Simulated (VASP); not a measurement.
# GaN, G0W0 on PBEsol: which settings are enough?

GaN, F-43m (no. 216), 2 atoms in the cell. PBEsol, GW; PAW potentials Ga_d_GW, N_GW (PBE set). VASP 6.6.1.

Wanted: quasiparticle gap at the zone centre within 0.05 eV; correction of the gap between the band edges on the mesh within 0.05 eV.

GW scheme: G0W0; Iterations: 1.

Correction of the gap between the band edges on the mesh: the quasiparticle gap less the starting one, each between the band edges on the mesh, wherever they lie.

POSCAR:
```
GaN
1.0
    0.0000000000      2.2535006075      2.2535006075
    2.2535006075      0.0000000000      2.2535006075
    2.2535006075      2.2535006075      0.0000000000
Ga N
1 1
Direct
    0.0000000000      0.0000000000      0.0000000000
    0.2500000000      0.2500000000      0.2500000000
```

The series start from Grid for exchange (PRECFOCK): Normal; Response cutoff (eV): 100; Band count (at most all that the basis holds): filled + 1.5 x plane waves under ENCUTGW; Orbital cutoff (eV): 500; k mesh: 4 4 4; Frequency points: 96; Groups of k points: 1. Each series keeps the choices made before it, and each single choice may use up half of a tolerance. Times cover all steps of a run.

## Grid for exchange (PRECFOCK)

| Grid for exchange (PRECFOCK) | Quasiparticle gap at the zone centre (eV) | Correction of the gap between the band edges on the mesh (eV) | Time (s) |
|---|---|---|---|
| Normal | 2.721 | 1.055 | 28 |
| Fast | 2.713 | 1.048 | 18 |
| Low | 2.713 | 1.048 | 18 |

Chosen: Low, the fastest of those that stay within half of the tolerance.

## Response cutoff (eV)

| Response cutoff (eV) | Quasiparticle gap at the zone centre (eV) | Correction of the gap between the band edges on the mesh (eV) | Time (s) |
|---|---|---|---|
| 50 | 2.483 | 0.817 | 12 |
| 100 | 2.713 | 1.048 | 18 |
| 150 | 2.761 | 1.095 | 28 |
| 200 | 2.785 | 1.119 | 41 |
| 300 | 2.789 | 1.123 | 86 |
| 400 (reference) | 2.795 | 1.129 | 174 |

Chosen: 200, the loosest value from which every tighter one stays within half of the tolerance.

## Band count (at most all that the basis holds)

| Band count (at most all that the basis holds) | Quasiparticle gap at the zone centre (eV) | Correction of the gap between the band edges on the mesh (eV) | Time (s) |
|---|---|---|---|
| filled + 0.15 x plane waves under ENCUTGW | 2.718 | 1.052 | 12 |
| filled + 0.4 x plane waves under ENCUTGW | 2.760 | 1.094 | 16 |
| filled + 0.8 x plane waves under ENCUTGW | 2.781 | 1.115 | 23 |
| filled + 1.5 x plane waves under ENCUTGW | 2.785 | 1.119 | 41 |
| filled + 2.0 x plane waves under ENCUTGW (reference) | 2.789 | 1.123 | 47 |

Chosen: filled + 0.8 x plane waves under ENCUTGW.

## Orbital cutoff (eV)

| Orbital cutoff (eV) | Quasiparticle gap at the zone centre (eV) | Correction of the gap between the band edges on the mesh (eV) | Time (s) |
|---|---|---|---|
| 450 | 2.779 | 1.114 | 25 |
| 500 | 2.781 | 1.115 | 23 |
| 650 (reference) | 2.785 | 1.121 | 32 |

Chosen: 450.

## k mesh

| k mesh | Quasiparticle gap at the zone centre (eV) | Correction of the gap between the band edges on the mesh (eV) | Time (s) |
|---|---|---|---|
| 2 2 2 | 2.217 | 0.799 | 5.4 |
| 4 4 4 | 2.779 | 1.114 | 25 |
| 6 6 6 (reference) | 2.892 | 1.206 | 136 |

Chosen: 6 6 6; the next looser run is off by more than half of the tolerance, so convergence isn't shown beyond this value.

## Frequency points

| Frequency points | Quasiparticle gap at the zone centre (eV) | Correction of the gap between the band edges on the mesh (eV) | Time (s) |
|---|---|---|---|
| 8 | 3.378 | 1.693 | 255 |
| 16 | 3.055 | 1.370 | 353 |
| 32 | 2.958 | 1.273 | 121 |
| 64 | 2.909 | 1.224 | 122 |
| 96 | 2.892 | 1.206 | 136 |
| 144 (reference) | 2.884 | 1.199 | 127 |

Chosen: 64.

## Groups of k points

| Groups of k points | Quasiparticle gap at the zone centre (eV) | Correction of the gap between the band edges on the mesh (eV) | Time (s) |
|---|---|---|---|
| 1 | 2.909 | 1.224 | 122 |
| 4 | 2.909 | 1.224 | 106 |

Chosen: 1; no other choice that stays within half of the tolerance saves 30 % of the time.

A joint check of all choices isn't shown.

## The input

INCAR.step1:
```
SYSTEM = GaN
  PREC = Accurate
  ENCUT = 450
  ISMEAR = 0
  SIGMA = 0.05
  LASPH = .TRUE.
  LREAL = .FALSE.
  GGA = PS
  ALGO = Normal
  EDIFF = 1E-8
  NELM = 150
  LWAVE = .TRUE.
  LCHARG = .FALSE.
```

INCAR.step2, as INCAR.step1 but for:
```
- ALGO = Normal
- NELM = 150
+ ALGO = Exact
+ NELM = 1
+ ISTART = 1
+ NBANDS = 124
+ LOPTICS = .TRUE.
```

INCAR.step3:
```
SYSTEM = GaN
  PREC = Accurate
  ENCUT = 450
  ISMEAR = 0
  SIGMA = 0.05
  LASPH = .TRUE.
  LREAL = .FALSE.
  GGA = PS
  ALGO = EVGW0
  NBANDS = 124
  NBANDSGW = 13
  ENCUTGW = 200
  NOMEGA = 64
  PRECFOCK = Low
  ISTART = 1
  LWAVE = .FALSE.
  LCHARG = .FALSE.
  NELMGW = 1
  OMEGAMAX = 20
```

KPOINTS:
```
Automatic mesh
0
Gamma
  6 6 6
  0 0 0
```

Commands (each step's output is kept before the next begins):
```
cat potpaw_PBE.64/Ga_d_GW/POTCAR potpaw_PBE.64/N_GW/POTCAR > POTCAR
cp INCAR.step1 INCAR
mpirun -np 4 vasp_std > vasp.out
cp INCAR.step2 INCAR
mpirun -np 4 vasp_std > vasp.out
cp INCAR.step3 INCAR
mpirun -np 4 vasp_std > vasp.out
```

The chosen input took VASP 6.6.1 122 s on 4 cores (AMD EPYC 9R45 (Zen 5)), a shared host.

## An input that fails: LOPTICS left out

It runs to its end, but against the unchanged starting input it is off by 2.898 eV in the quasiparticle gap at the zone centre, 2.898 eV in the correction of the gap between the band edges on the mesh.

Changes against the starting input:
```
(step 2)
- LOPTICS = True
```
